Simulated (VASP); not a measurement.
# Ta3Sb (Pm-3n) in VASP: further runs

One crystal, Ta3Sb, is run at these levels: PBEsol; tasks: relaxation of cell and atoms.

Everything below comes from runs of VASP 6.6.1. Logs are shortened: lines on timing, memory, paths and dates and some standing lists are left out, and cuts for length are marked.

## (1) The structure

It takes space group Pm-3n (No. 223, cubic). The conventional cell has a = 5.265 Å, b = 5.265 Å, c = 5.265 Å, α = 90.00°, β = 90.00°, γ = 90.00°. Around Ta (site symmetry -4m2) lie 2 Ta at 2.63 Å and 4 Sb at 2.94 Å. Sb (site symmetry m-3) has 12 Ta at 2.94 Å as nearest neighbours.

## (2) Relaxation of cell and atoms, PBEsol

Contents of INCAR:

```
PREC     = Accurate       # precision mode
ENCUT    = 520            # plane-wave cutoff, eV
EDIFF    = 1E-7           # SCF threshold, eV
ISMEAR   = 0              # smearing method
SIGMA    = 0.1            # smearing width, eV
LREAL    = False          # projectors in reciprocal space
LASPH    = True           # aspherical terms in the spheres
NELM     = 60             # most SCF steps
ALGO     = Fast           # electronic algorithm
ISIF     = 3              # what is computed and relaxed
LWAVE    = False          # write WAVECAR
LCHARG   = False          # write CHGCAR
GGA      = PS             # functional
IBRION   = 2              # ionic algorithm
NSW      = 80             # ionic steps
EDIFFG   = -0.002         # ionic threshold
AMIX     = 0.2          
KPAR     = 4
```

Contents of KPOINTS:

```
regular mesh
0
Gamma
  8 8 8
```

Contents of POSCAR:

```
Ta3Sb
1.0
    5.2650000000      0.0000000000      0.0000000000
    0.0000000000      5.2650000000      0.0000000000
    0.0000000000      0.0000000000      5.2650000000
Ta Sb
6 2
Direct
    0.2500000000      0.0000000000      0.5000000000
    0.5000000000      0.7500000000      0.0000000000
    0.7500000000      0.0000000000      0.5000000000
    0.5000000000      0.2500000000      0.0000000000
    0.0000000000      0.5000000000      0.7500000000
    0.0000000000      0.5000000000      0.2500000000
    0.0000000000      0.0000000000      0.0000000000
    0.5000000000      0.5000000000      0.5000000000
```

Potentials or basis: VASP PAW PBE potentials, release 64 (Ta_pv, Sb).

Run with:

```
> cat potpaw_PBE.64/Ta_pv/POTCAR potpaw_PBE.64/Sb/POTCAR > POTCAR
> mpirun -np 4 vasp_std > vasp.out
```

OUTCAR:

```text
PREC = Accurate
   ENCUT = 520
   EDIFF = 1E-7
   ISMEAR = 0
   LREAL = False
   LASPH = True
   NELM = 60
   ISIF = 3
   GGA = PS
   IBRION = 2
   NSW = 80
   EDIFFG = -0.002
   AMIX = 0.2

 ion  position               nearest neighbor table
   1  0.250  0.000  0.500-   3 2.63   3 2.63   8 2.94   7 2.94   8 2.94   7 2.94   4 3.22   2 3.22
                             4 3.22   5 3.22   5 3.22   6 3.22   6 3.22   2 3.22
   2  0.500  0.750  0.000-   4 2.63   4 2.63   8 2.94   8 2.94   7 2.94   7 2.94   1 3.22   1 3.22
                             3 3.22   5 3.22   6 3.22   5 3.22   6 3.22   3 3.22
   3  0.750  0.000  0.500-   1 2.63   1 2.63   8 2.94   7 2.94   8 2.94   7 2.94   4 3.22   2 3.22
                             4 3.22   5 3.22   5 3.22   6 3.22   6 3.22   2 3.22
   4  0.500  0.250  0.000-   2 2.63   2 2.63   8 2.94   8 2.94   7 2.94   7 2.94   3 3.22   1 3.22
                             3 3.22   5 3.22   6 3.22   5 3.22   6 3.22   1 3.22
   5  0.000  0.500  0.750-   6 2.63   6 2.63   8 2.94   7 2.94   7 2.94   8 2.94   3 3.22   4 3.22
                             1 3.22   3 3.22   1 3.22   2 3.22   4 3.22   2 3.22
   6  0.000  0.500  0.250-   5 2.63   5 2.63   8 2.94   7 2.94   7 2.94   8 2.94   3 3.22   4 3.22
                             1 3.22   3 3.22   1 3.22   2 3.22   4 3.22   2 3.22
   7  0.000  0.000  0.000-   1 2.94   2 2.94   3 2.94   4 2.94   5 2.94   6 2.94   1 2.94   3 2.94
                             5 2.94   6 2.94   2 2.94   4 2.94
   8  0.500  0.500  0.500-   1 2.94   2 2.94   3 2.94   4 2.94   5 2.94   6 2.94   2 2.94   4 2.94
                             1 2.94   3 2.94   5 2.94   6 2.94

  LATTYP: Found a simple cubic cell.
 ALAT       =     5.2650000000

  Lattice vectors:

 A1 = (   5.2650000000,   0.0000000000,   0.0000000000)
 A2 = (   0.0000000000,   5.2650000000,   0.0000000000)
 A3 = (   0.0000000000,   0.0000000000,   5.2650000000)

Analysis of symmetry for initial positions (statically):
=====================================================================
 Subroutine PRICEL returns:
 Original cell was already a primitive cell.

 Routine SETGRP: Setting up the symmetry group for a
 simple cubic supercell.

 Subroutine GETGRP returns: Found 48 space group operations
 (whereof 24 operations were pure point group operations)
 out of a pool of 48 trial point group operations.

The static configuration has the point symmetry T_h .
 The point group associated with its full space group is O_h .

Analysis of symmetry for dynamics (positions and initial velocities):
=====================================================================
 Subroutine PRICEL returns:
 Original cell was already a primitive cell.

 Routine SETGRP: Setting up the symmetry group for a
 simple cubic supercell.

 Subroutine GETGRP returns: Found 48 space group operations
 (whereof 24 operations were pure point group operations)
 out of a pool of 48 trial point group operations.

The dynamic configuration has the point symmetry T_h .
 The point group associated with its full space group is O_h .

 Subroutine INISYM returns: Found 48 space group operations
 (whereof 24 operations are pure point group operations),
 and found     1 'primitive' translations

----------------------------------------------------------------------------------------

                                     Primitive cell

  volume of cell :     145.9470

  direct lattice vectors                    reciprocal lattice vectors
     5.265000000  0.000000000  0.000000000     0.189933523  0.000000000  0.000000000
     0.000000000  5.265000000  0.000000000     0.000000000  0.189933523  0.000000000
     0.000000000  0.000000000  5.265000000     0.000000000  0.000000000  0.189933523

  length of vectors
     5.265000000  5.265000000  5.265000000     0.189933523  0.189933523  0.189933523

  position of ions in fractional coordinates (direct lattice)
     0.250000000  0.000000000  0.500000000
     0.500000000  0.750000000  0.000000000
     0.750000000  0.000000000  0.500000000
     0.500000000  0.250000000  0.000000000
     0.000000000  0.500000000  0.750000000
     0.000000000  0.500000000  0.250000000
     0.000000000  0.000000000  0.000000000
     0.500000000  0.500000000  0.500000000

  ion indices of the primitive-cell ions
   primitive index   ion index
                 1           1
                 2           2
                 3           3
                 4           4
                 5           5
                 6           6
                 7           7
                 8           8

----------------------------------------------------------------------------------------

 KPOINTS: regular mesh

Automatic generation of k-mesh.
 Grid dimensions read from file:
 generate k-points for:    8    8    8

 Generating k-lattice:

  Cartesian coordinates                     Fractional coordinates (reciprocal lattice)
     0.023741690  0.000000000  0.000000000     0.125000000  0.000000000  0.000000000
     0.000000000  0.023741690  0.000000000     0.000000000  0.125000000  0.000000000
     0.000000000  0.000000000  0.023741690     0.000000000  0.000000000  0.125000000

  Length of vectors
     0.023741690  0.023741690  0.023741690

  Shift w.r.t. Gamma in fractional coordinates (k-lattice)
     0.000000000  0.000000000  0.000000000

 Subroutine IBZKPT returns following result:
 ===========================================

 Found     35 irreducible k-points:

 Following reciprocal coordinates:
            Coordinates               Weight
  0.000000  0.000000  0.000000      1.000000
  0.125000  0.000000  0.000000      6.000000
  0.250000  0.000000  0.000000      6.000000
  0.375000  0.000000  0.000000      6.000000
  0.500000  0.000000  0.000000      3.000000
  0.125000  0.125000  0.000000     12.000000
[... 16 lines left out ...]
  0.375000  0.375000  0.125000     24.000000
  0.500000  0.375000  0.125000     24.000000
 [... further k-points ...]
   k-points           NKPTS =     35   k-points in BZ     NKDIM =     35   number of bands    NBANDS=     45
   number of dos      NEDOS =    301   number of ions     NIONS =      8
   total plane-waves  NPLWV =  64000
   dimension x,y,z NGX =    40 NGY =   40 NGZ =   40
   dimension x,y,z NGXF=    80 NGYF=   80 NGZF=   80
   ions per type =               6   2
   NGX,Y,Z   is equivalent  to a cutoff of  12.63, 12.63, 12.63 a.u.
   NGXF,Y,Z  is equivalent  to a cutoff of  25.26, 25.26, 25.26 a.u.
 SYSTEM =  unknown system
   PREC   = accura    normal or accurate (medium, high low for compatibility)
   ISTART =      0    job   : 0-new  1-cont  2-samecut
   ICHARG =      2    charge: 1-file 2-atom 10-const
   ISPIN  =      1    spin polarized calculation?
   LNONCOLLINEAR =      F non collinear calculations
   LSORBIT =      F    spin-orbit coupling
   LASPH  =      T    aspherical Exc in radial PAW
   ENCUT  =  520.0 eV  38.22 Ry    6.18 a.u.   9.79  9.79  9.79*2*pi/ulx,y,z
   NELM   =     60;   NELMIN=  2; NELMDL= -5     # of ELM steps
   EDIFF  = 0.1E-06   stopping-criterion for ELM
   LREAL  =      F    real-space projection
   EDIFFG = -.2E-02   stopping-criterion for IOM
   NSW    =     80    number of steps for IOM
   IBRION =      2    ionic relax: 0-MD 1-quasi-New 2-CG
   NFREE  =      1    steps in history (QN), initial steepest desc. (CG)
   ISIF   =      3    stress and relaxation
   ISYM   =      2    0-nonsym 1-usesym 2-fastsym
   POTIM  = 0.5000    time-step for ionic-motion
   TEBEG  =    0.0;   TEEND  =   0.0 temperature during run
   PSTRESS=    0.0 pullay stress
   NELECT =      76.0000    total number of electrons
   NUPDOWN=      -1.0000    fix difference up-down
   EMIN   =  10.00;   EMAX   =-10.00  energy-range for DOS
   EFERMI =   0.00;   METHOD = LEGACY
   ISMEAR =     0;   SIGMA  =   0.10  broadening in eV -4-tet -1-fermi 0-gaus
   EFERMI_NEDOS =   21; number of points for ismear=-14 and -15
   IALGO  =     68    algorithm
   IMIX   =      4    mixing-type and parameters
     AMIX     =   0.20;   BMIX     =  1.00
     AMIX_MAG =   0.80;   BMIX_MAG =  1.00
  volume/ion in A,a.u.               =      18.24       123.11
  Fermi-wavevector in a.u.,A,eV,Ry     =   1.317087  2.488933 23.602258  1.734717
  Thomas-Fermi vector in A             =   2.447153
   LORBIT       =      0    0 simple, 1 ext, 2 COOP (PROOUT), +10 PAW based schemes
   GGA     = PS    functional components
   LHFCALC =     F    Hartree Fock is set to
   AEXX    =    0.0000 exact exchange contribution
   IVDW    =     0    specifies the selected vdW correction
   LEPSILON=     F    determine dielectric tensor
   LRPA    =     F    only Hartree local field effects (RPA)
 conjugate gradient relaxation of ions
 non-spin polarized calculation
 RMM-DIIS sequential band-by-band and
 Gauss-broadening in eV      SIGMA  =   0.10
  energy-cutoff  :      520.00
  volume of cell :      145.95
 maximum number of plane-waves:      3952
 NGX is ok and might be reduce to    40
   NGX = 19   NGY = 19   NGZ = 19

--------------------------------------- Ionic step        1  -------------------------------------------

 number of electron      75.9999988 magnetization

 Free energy of the ion-electron system (eV)
  ---------------------------------------------------
  ext. energy  EPLUGINS =         0.00000000
  ---------------------------------------------------
  free energy    TOTEN  =       -85.59005145 eV

  energy without entropy =      -85.57246422  energy(sigma->0) =      -85.58125784

------------------------ aborting loop because EDIFF is reached ----------------------------------------

  FORCE on cell =-STRESS in cart. coord.  units (eV):
  Direction    XX          YY          ZZ          XY          YZ          ZX
  --------------------------------------------------------------------------------------
  -------------------------------------------------------------------------------------
  Total       -2.2826511     -2.2826511     -2.2826511     -0.0000000      0.0000000      0.0000000
  in kB      -25.0584951    -25.0584951    -25.0584951     -0.0000000      0.0000000      0.0000000
  external PRESSURE =     -25.0584951 kB  Pullay stress =       0.0000000 kB
[... 69 lines left out ...]
  energy  without entropy=      -85.5095672860  energy(sigma->0) =      -85.51813923

--------------------------------------- Ionic step        3  -------------------------------------------

 number of electron      76.0000000 magnetization

 Free energy of the ion-electron system (eV)
  ---------------------------------------------------
  ext. energy  EPLUGINS =         0.00000000
  ---------------------------------------------------
  free energy    TOTEN  =       -85.60464695 eV

  energy without entropy =      -85.58718253  energy(sigma->0) =      -85.59591474

 E-fermi :   7.8167     XC(G=0): -12.5755

 val. band max:        7.8133668707   @ k =   0.5000   0.5000   0.2500
 cond. band min:       7.8286983713   @ k =   0.5000   0.5000   0.3750
 fundamental gap:      0.0153315005
 Fermi energy:         7.8166917939

 k-point     1 :       0.0000    0.0000    0.0000
  band No.  band energies     occupation
      1     -27.0322      2.00000
      2     -27.0322      2.00000
      3     -26.9026      2.00000
      4     -26.4375      2.00000
      5     -26.4375      2.00000
      6     -26.4375      2.00000
[... 1141 lines left out ...]
     44       9.6119      0.00000
     45      10.3765      0.00000

 [... further k-points ...]

------------------------ aborting loop because EDIFF is reached ----------------------------------------

  FORCE on cell =-STRESS in cart. coord.  units (eV):
  Direction    XX          YY          ZZ          XY          YZ          ZX
  --------------------------------------------------------------------------------------
  -------------------------------------------------------------------------------------
  Total       -0.0156296     -0.0156296     -0.0156296     -0.0000000     -0.0000000      0.0000000
  in kB       -0.1737497     -0.1737497     -0.1737497     -0.0000000     -0.0000000      0.0000000
  external PRESSURE =      -0.1737497 kB  Pullay stress =       0.0000000 kB
[... 23 lines left out ...]
  FREE ENERGIE OF THE ION-ELECTRON SYSTEM (eV)
  ---------------------------------------------------
  free  energy   TOTEN  =       -85.6046469533 eV

  energy  without entropy=      -85.5871825347  energy(sigma->0) =      -85.59591474

 reached required accuracy - stopping structural energy minimisation
```

Run time: 8.8 min. Hardware: 4 MPI ranks of Intel Xeon Platinum 8175M at 2.50GHz (Skylake/Cascade Lake), shared host; peak memory 0.37 GiB.

What came out:

```yaml
Free_energy: -85.6046 eV
Relaxed_volume: 18.02 Å³/atom
Relaxed_cell: a = 5.243 Å, b = 5.243 Å, c = 5.243 Å, α = 90.00°, β = 90.00°, γ = 90.00°
Space_group_after_relaxing_to_0.05_Å: Pm-3n (No. 223)
Energy_gained_by_relaxing: 1.8 meV/atom
Ionic_steps: 3
Pressure_after_relaxing: 0.0 GPa
Band_gap_on_the_k_mesh: none (metal or under the smearing width)
```

Step by step:
```tsv
step	energy change (eV)	largest force (eV/Å)	pressure (GPa)	volume (Å³)
1	0.0000	0.0000	-2.51	145.95
2	0.0633	0.0000	6.25	140.00
3	-0.0146	0.0000	-0.02	144.12
```

Final structure:
```yaml
crystal:
  lattice:
    - [5.24298, 0.00000, 0.00000]
    - [0.00000, 5.24298, 0.00000]
    - [0.00000, 0.00000, 5.24298]
  atoms:
    - { symbol: Ta, position: [0.25000, 0.00000, 0.50000] }
    - { symbol: Ta, position: [0.50000, 0.75000, 0.00000] }
    - { symbol: Ta, position: [0.75000, 0.00000, 0.50000] }
    - { symbol: Ta, position: [0.50000, 0.25000, 0.00000] }
    - { symbol: Ta, position: [0.00000, 0.50000, 0.75000] }
    - { symbol: Ta, position: [0.00000, 0.50000, 0.25000] }
    - { symbol: Sb, position: [0.00000, 0.00000, 0.00000] }
    - { symbol: Sb, position: [0.50000, 0.50000, 0.50000] }
```

Levels at points of the mesh, in eV from the Fermi level:
| k point | band 35 | band 36 | band 37 | band 38 | band 39 | band 40 | band 41 | band 42 |
| --- | --- | --- | --- | --- | --- | --- | --- | --- |
| (0.00, 0.00, 0.00) | -1.03 | -1.03 | -0.27 | -0.27 | 0.23 | 2.76 | 2.76 | 2.76 |
| (0.50, 0.00, 0.00) | -1.27 | -1.27 | -1.04 | -1.04 | 1.49 | 1.49 | 2.38 | 2.39 |
| (0.50, 0.50, 0.00) | -0.31 | 0.07 | 0.07 | 0.38 | 0.44 | 0.44 | 0.55 | 0.63 |
| (0.50, 0.50, 0.50) | -0.25 | -0.25 | -0.18 | -0.18 | -0.18 | -0.18 | -0.18 | -0.18 |

Caveat: the PAW data sets were made with another functional, which shifts forces and pressure a little. The run has no spin-orbit coupling, so splittings on Sb, Ta are missing.

[end of part 1 of 2]
